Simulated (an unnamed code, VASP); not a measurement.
**BN: VASP beside the unnamed code**

Aim: how closely do two programs agree when they are given the same cell, functional and k mesh? The cell is taken from a series of runs on this material, whose earlier steps may have relaxed, scaled, displaced or heated it; both programs get it as it stands.

Method: plane waves, with VASP 6.6.1 beside it; PBEsol, in the unnamed code.

### 1. Set-up

The structure is hexagonal, space group P6_3/mmc (No. 194). The conventional cell has a = 2.504 Å, b = 2.504 Å, c = 6.934 Å, α = 90.00°, β = 90.00°, γ = 120.00°. B has 3 N at 1.45 Å nearest. Nearest to N lie 3 B at 1.45 Å. Farther neighbours and most contacts between anions are not listed.

As a file:

```xyz
4
Lattice="2.5040 0.0000 0.0000 -1.2520 2.1685 0.0000 0.0000 0.0000 6.9336" Properties=species:S:1:pos:R:3 pbc="T T T"
B     0.0000    1.4457    1.7334
B     1.2520    0.7228    5.2002
N     0.0000    1.4457    5.2002
N     1.2520    0.7228    1.7334
```

### 2. VASP: zone-centre phonons, PBEsol, pair 1

Second derivatives magnify differences that forces hide, and they need a tight electronic threshold.

Lines of VASP's logs that name or quote its potential files are left out.

Contents of INCAR:

```
SYSTEM = BN
PREC = Accurate
ENCUT = 600
EDIFF = 1E-08
NELM = 120
ISMEAR = 0
SIGMA = 0.01
LREAL = .FALSE.
ALGO = Normal
GGA = PS
NBANDS = 14
LORBIT = 11
LWAVE = .FALSE.
LCHARG = .FALSE.
ISIF = 2
IBRION = 8
LEPSILON = .TRUE.
LASPH = .TRUE.
GGA_COMPAT = .FALSE.
EFERMI = MIDGAP
KPAR = 2
```

Contents of POSCAR:

```
BN
1.0
    2.5039656148      0.0000000000      0.0000000000
   -1.2519828074      2.1684978327      0.0000000000
    0.0000000000      0.0000000000      6.9336398901
B N
2 2
Direct
    0.3333333333      0.6666666667      0.2500000000
    0.6666666667      0.3333333333      0.7500000000
    0.3333333333      0.6666666667      0.7500000000
    0.6666666667      0.3333333333      0.2500000000
```

Contents of KPOINTS:

```
Automatic mesh
0
Gamma
9 9 4
0 0 0
```

Potentials, in the order of the species: B and N (PBE family, release 64).

Command:

```bash
> mpirun -np 2 vasp_std
```

Numbers of over 12 decimals in the logs are rounded to 6 here.

The log of the run:

```text
[banner, memory and clock lines left out]
running    2 mpi-ranks, on    1 nodes
 distrk:  each k-point on    1 cores,    2 groups
 distr:  one band on    1 cores,    1 groups

 POSCAR found type information on POSCAR B N
 POSCAR found :  2 types and       4 ions
|                                                                             |
|               ----> ADVICE to this user running VASP <----                  |
|                                                                             |
|     You enforced a specific xc type in the INCAR file but a different       |
|     [... a line on the potential file left out ...]
|     I HOPE YOU KNOW WHAT YOU ARE DOING!                                     |
|                                                                             |

 LDA part: xc-table for (Slater+PW92), standard interpolation
 POSCAR, INCAR and KPOINTS ok, starting setup
 FFT: planning ... GRIDC
 FFT: planning ... GRID_SOFT
 FFT: planning ... GRID
 WAVECAR not read
 entering main loop
       N       E                     dE             d eps       ncg     rms          rms(c)
DAV:   1     0.636245090871E+02    0.63625E+02   -0.88357E+03  1008   0.119E+03
DAV:   2    -0.356588452267E+02   -0.99283E+02   -0.88519E+02  1394   0.260E+02
DAV:   3    -0.400267939671E+02   -0.43679E+01   -0.43416E+01  1356   0.568E+01
DAV:   4    -0.400639240010E+02   -0.37130E-01   -0.37123E-01  1170   0.555E+00
DAV:   5    -0.400643587814E+02   -0.43478E-03   -0.43473E-03  1374   0.594E-01    0.110E+01
DAV:   6    -0.369685778046E+02    0.30958E+01   -0.60324E+00  1254   0.202E+01    0.501E+00
DAV:   7    -0.366681950140E+02    0.30038E+00   -0.50150E-01  1248   0.586E+00    0.307E+00
DAV:   8    -0.365806845542E+02    0.87510E-01   -0.26324E-01  1188   0.363E+00    0.459E-01
DAV:   9    -0.365764491908E+02    0.42354E-02   -0.16023E-02  1134   0.107E+00    0.178E-01
DAV:  10    -0.365772591467E+02   -0.80996E-03   -0.10670E-03  1128   0.265E-01    0.319E-02
DAV:  11    -0.365773726144E+02   -0.11347E-03   -0.99999E-05  1254   0.856E-02    0.220E-02
DAV:  12    -0.365773765479E+02   -0.39335E-05   -0.24950E-05  1104   0.390E-02    0.275E-03
DAV:  13    -0.365773766636E+02   -0.11568E-06   -0.91186E-07  1326   0.752E-03    0.102E-03
DAV:  14    -0.365773767409E+02   -0.77265E-07   -0.15286E-07  1068   0.285E-03    0.284E-04
DAV:  15    -0.365773767374E+02    0.34452E-08   -0.16899E-09  1032   0.374E-04
   1 F= -.36577377E+02 E0= -.36577377E+02  d E =0.000000E+00
 Linear response reoptimize wavefunctions to high precision
DAV:   1    -0.365773767358E+02    0.16096E-08   -0.34712E-10   768   0.169E-04
DAV:   2    -0.365773767359E+02   -0.40473E-10   -0.39548E-11   612   0.760E-05
 Linear response G [H, r] |phi>, progress :
  Direction:   1
       N       E                     dE             d eps       ncg     rms
RMM:   1    -0.571632086419E+02   -0.57163E+02    0.54527E+01  2148   0.729E+01
RMM:   2    -0.574118151645E+02   -0.24861E+00   -0.28967E+00  1686   0.152E+01
RMM:   3    -0.574479894055E+02   -0.36174E-01   -0.26222E-02  1827   0.130E+00
RMM:   4    -0.574492168818E+02   -0.12275E-02   -0.46963E-04  1886   0.186E-01
RMM:   5    -0.574492443177E+02   -0.27436E-04   -0.19178E-05  1876   0.280E-02
RMM:   6    -0.574492457746E+02   -0.14570E-05   -0.80527E-06  1884   0.531E-03
RMM:   7    -0.574492458285E+02   -0.53867E-07   -0.78865E-06  1793   0.192E-03
RMM:   8    -0.574492458354E+02   -0.69233E-08   -0.78550E-06  1405   0.126E-03
RMM:   9    -0.574492458355E+02   -0.86558E-10   -0.75086E-06  1276   0.118E-03
RMM:  10    -0.574492458325E+02    0.30258E-08   -0.92181E-07  1152   0.117E-03
RMM:  11    -0.574492458459E+02   -0.13440E-07    0.53928E-05  1091   0.117E-03
 Linear response G [H, r] |phi>, progress :
  Direction:   2
       N       E                     dE             d eps       ncg     rms
RMM:   1    -0.605054812241E+02   -0.60505E+02   -0.84404E+00  2048   0.693E+01
RMM:   2    -0.611444014934E+02   -0.63892E+00   -0.19743E+00  1688   0.128E+01
RMM:   3    -0.611665131943E+02   -0.22112E-01   -0.21397E-02  1802   0.107E+00
RMM:   4    -0.611670680701E+02   -0.55488E-03   -0.31539E-04  1861   0.150E-01
RMM:   5    -0.611670796067E+02   -0.11537E-04   -0.10026E-06  1855   0.207E-02
RMM:   6    -0.611670800562E+02   -0.44951E-06    0.70332E-06  1860   0.404E-03
RMM:   7    -0.611670800754E+02   -0.19134E-07    0.71746E-06  1741   0.166E-03
RMM:   8    -0.611670800862E+02   -0.10809E-07    0.72052E-06  1377   0.129E-03
RMM:   9    -0.611670800862E+02   -0.11148E-10    0.69020E-06  1190   0.125E-03
RMM:  10    -0.611670801005E+02   -0.14294E-07    0.60587E-06  1118   0.125E-03
RMM:  11    -0.611670801165E+02   -0.15963E-07    0.29225E-05  1056   0.125E-03
 Linear response G [H, r] |phi>, progress :
  Direction:   3
       N       E                     dE             d eps       ncg     rms
[...]
dielectric tensor                  component  3 :    -0.075    -0.091     2.912
 Linear response to external field, progress :
  Direction:   1
       N       E                     dE             d eps       ncg     rms          rms(c)
RMM:   1    -0.383003079701E+00   -0.38300E+00   -0.16527E+00  3959   0.313E+00
RMM:   2    -0.392845956318E+00   -0.98429E-02   -0.34271E-03  3530   0.345E-01    0.848E-01
[...]
RMM:   8    -0.179930380634E+00   -0.31848E-04   -0.15674E-07  1689   0.244E-03    0.322E-04
RMM:   9    -0.179926845968E+00    0.35347E-05   -0.21052E-08  1700   0.879E-04    0.413E-05
RMM:  10    -0.179926343454E+00    0.50251E-06   -0.27089E-09  1475   0.142E-04    0.125E-05
RMM:  11    -0.179926767825E+00   -0.42437E-06   -0.22346E-09  1052   0.786E-05    0.351E-06
 change of polarisation eV/A/(eV/A) component  3 :    -0.016    -0.019     0.323
 dielectric tensor                  component  3 :    -0.075    -0.091     2.553
 Linear response DOF=           4
 Linear response progress:
  Degree of freedom:   1/  4
       N       E                     dE             d eps       ncg     rms          rms(c)
RMM:   1    -0.536894181439E-01   -0.53689E-01   -0.55202E-02  7968   0.159E+00
RMM:   2    -0.417691995130E-01    0.11920E-01   -0.33035E-03  5644   0.394E-01    0.210E-01
RMM:   3    -0.412510831315E-01    0.51812E-03    0.84385E-04  5690   0.134E-01    0.115E-01
RMM:   4    -0.415281096481E-01   -0.27703E-03    0.82874E-04  5493   0.137E-01    0.125E-02
RMM:   5    -0.416431683834E-01   -0.11506E-03   -0.75815E-05  5976   0.189E-02    0.162E-03
RMM:   6    -0.416368510955E-01    0.63173E-05   -0.67057E-06  6099   0.194E-03    0.740E-04
RMM:   7    -0.416306622993E-01    0.61888E-05   -0.75116E-06  5963   0.113E-03    0.883E-05
RMM:   8    -0.416310613065E-01   -0.39901E-06    0.57720E-07  6304   0.200E-04    0.486E-05
RMM:   9    -0.416311121536E-01   -0.50847E-07   -0.27523E-06  6039   0.897E-05    0.772E-06
RMM:  10    -0.416311633342E-01   -0.51181E-07   -0.22285E-06  6330   0.362E-05    0.256E-06
RMM:  11    -0.416311591829E-01    0.41513E-08   -0.25279E-06  5821   0.274E-05    0.575E-07
RMM:  12    -0.416311349412E-01    0.24242E-07   -0.26056E-06  4901   0.235E-05    0.183E-07
RMM:  13    -0.416311316013E-01    0.33399E-08   -0.22768E-06  3481   0.229E-05    0.922E-08
 first order change of Fermi-energy   0.12813E-04
 force on displaced ion       1 direction 1 : -41.653   0.007   0.000
 Born effective charge ion    1 direction 1 :   2.707   0.000   0.000
 Linear response progress:
  Degree of freedom:   2/  4
       N       E                     dE             d eps       ncg     rms          rms(c)
RMM:   1    -0.478233251047E-01   -0.47823E-01    0.40613E-02  2438   0.129E+00
RMM:   2    -0.482613208992E-01   -0.43800E-03   -0.83611E-04  1925   0.210E-01    0.141E-01
RMM:   3    -0.479862147407E-01    0.27511E-03   -0.15510E-04  1905   0.509E-02    0.838E-02
RMM:   4    -0.478321158662E-01    0.15410E-03   -0.24817E-04  1921   0.518E-02    0.820E-03
RMM:   5    -0.477270447212E-01    0.10507E-03   -0.76619E-05  1884   0.164E-02    0.202E-03
RMM:   6    -0.477022376293E-01    0.24807E-04   -0.67798E-06  1997   0.432E-03    0.717E-04
RMM:   7    -0.477003631377E-01    0.18745E-05   -0.47372E-07  2062   0.141E-03    0.270E-04
RMM:   8    -0.477008519707E-01   -0.48883E-06   -0.16973E-06  1944   0.651E-04    0.708E-05
RMM:   9    -0.477011758844E-01   -0.32391E-06   -0.63200E-08  2103   0.213E-04    0.235E-05
RMM:  10    -0.477012162009E-01   -0.40317E-07   -0.16540E-08  2117   0.961E-05    0.686E-06
RMM:  11    -0.477012572493E-01   -0.41048E-07   -0.28286E-08  2186   0.482E-05    0.201E-06
RMM:  12    -0.477012465311E-01    0.10718E-07    0.16426E-09  2043   0.374E-05    0.619E-07
RMM:  13    -0.477012485490E-01   -0.20179E-08    0.61224E-10  1599   0.351E-05    0.663E-08
 first order change of Fermi-energy   0.15187E-03
 force on displaced ion       1 direction 3 :   0.000  -0.000 -13.380
 Born effective charge ion    1 direction 3 :   0.000  -0.000   0.670
 Linear response progress:
  Degree of freedom:   3/  4
       N       E                     dE             d eps       ncg     rms          rms(c)
RMM:   1    -0.237698142272E+00   -0.23770E+00    0.16609E-01  6720   0.332E+00
RMM:   2    -0.231920603963E+00    0.57775E-02   -0.41561E-03  5562   0.567E-01    0.269E-01
RMM:   3    -0.232851087232E+00   -0.93048E-03   -0.10735E-03  5378   0.224E-01    0.143E-01
RMM:   4    -0.235175843391E+00   -0.23248E-02   -0.10204E-03  5033   0.208E-01    0.248E-02
RMM:   5    -0.235193773374E+00   -0.17930E-04   -0.50805E-05  6128   0.416E-02    0.178E-03
RMM:   6    -0.235192699223E+00    0.10742E-05   -0.57319E-06  6193   0.380E-03    0.102E-03
RMM:   7    -0.235184043035E+00    0.86562E-05    0.68394E-06  6188   0.117E-03    0.239E-04
RMM:   8    -0.235187868471E+00   -0.38254E-05   -0.70425E-06  5829   0.408E-04    0.416E-05
RMM:   9    -0.235188457649E+00   -0.58918E-06   -0.45156E-06  6213   0.165E-04    0.999E-06
RMM:  10    -0.235188577126E+00   -0.11948E-06   -0.10411E-05  6340   0.789E-05    0.260E-06
RMM:  11    -0.235188505362E+00    0.71764E-07   -0.93288E-06  5982   0.623E-05    0.954E-07
RMM:  12    -0.235188480874E+00    0.24488E-07   -0.10970E-05  5087   0.595E-05    0.238E-07
RMM:  13    -0.235188483120E+00   -0.22452E-08   -0.10578E-05  3808   0.587E-05    0.734E-08
 first order change of Fermi-energy   0.19755E-03
 force on displaced ion       3 direction 1 : -41.679   0.003   0.000
 Born effective charge ion    3 direction 1 :  -2.707   0.001   0.000
 Linear response progress:
  Degree of freedom:   4/  4
       N       E                     dE             d eps       ncg     rms          rms(c)
RMM:   1    -0.267055433782E+00   -0.26706E+00    0.16002E-01  2202   0.298E+00
RMM:   2    -0.267873327259E+00   -0.81789E-03   -0.21454E-03  1881   0.332E-01    0.190E-01
RMM:   3    -0.268002230107E+00   -0.12890E-03   -0.15120E-03  1815   0.233E-01    0.852E-02
RMM:   4    -0.268923298398E+00   -0.92107E-03   -0.70817E-04  1890   0.154E-01    0.152E-02
RMM:   5    -0.268871262347E+00    0.52036E-04   -0.16935E-05  2006   0.287E-02    0.290E-03
RMM:   6    -0.268897126668E+00   -0.25864E-04   -0.37115E-07  2076   0.578E-03    0.981E-04
RMM:   7    -0.268879135450E+00    0.17991E-04   -0.50408E-08  1908   0.207E-03    0.134E-04
RMM:   8    -0.268878370992E+00    0.76446E-06    0.49239E-09  2173   0.421E-04    0.267E-05
RMM:   9    -0.268878624479E+00   -0.25349E-06    0.36456E-08  2130   0.104E-04    0.148E-05
RMM:  10    -0.268878697478E+00   -0.72999E-07    0.40420E-09  2159   0.855E-05    0.244E-06
RMM:  11    -0.268878702936E+00   -0.54573E-08   -0.14884E-08  2084   0.596E-05    0.117E-06
 first order change of Fermi-energy   0.40906E-04
 force on displaced ion       3 direction 3 :  -0.000  -0.000 -13.597
 Born effective charge ion    3 direction 3 :   0.000   0.000  -0.669
 Born effective charges drift removed
 Linear response finished
```

(Part 1 of 3 ends here.)

[Lines on the potential files, build, host, timing and source positions are cut from VASP's logs without a mark.]

[Logs are printed without paths, hosts, clocks, repeated set-up lines and the standing remarks that a program may print on its own settings, such as how far it seeks lower states.]

[Hosts, paths, dates, database ids (printed as entryN), source tags and the programs' standing remarks are cut or masked in the printed files.]

[VASP runs that did not converge can be left out without a line of their own.]
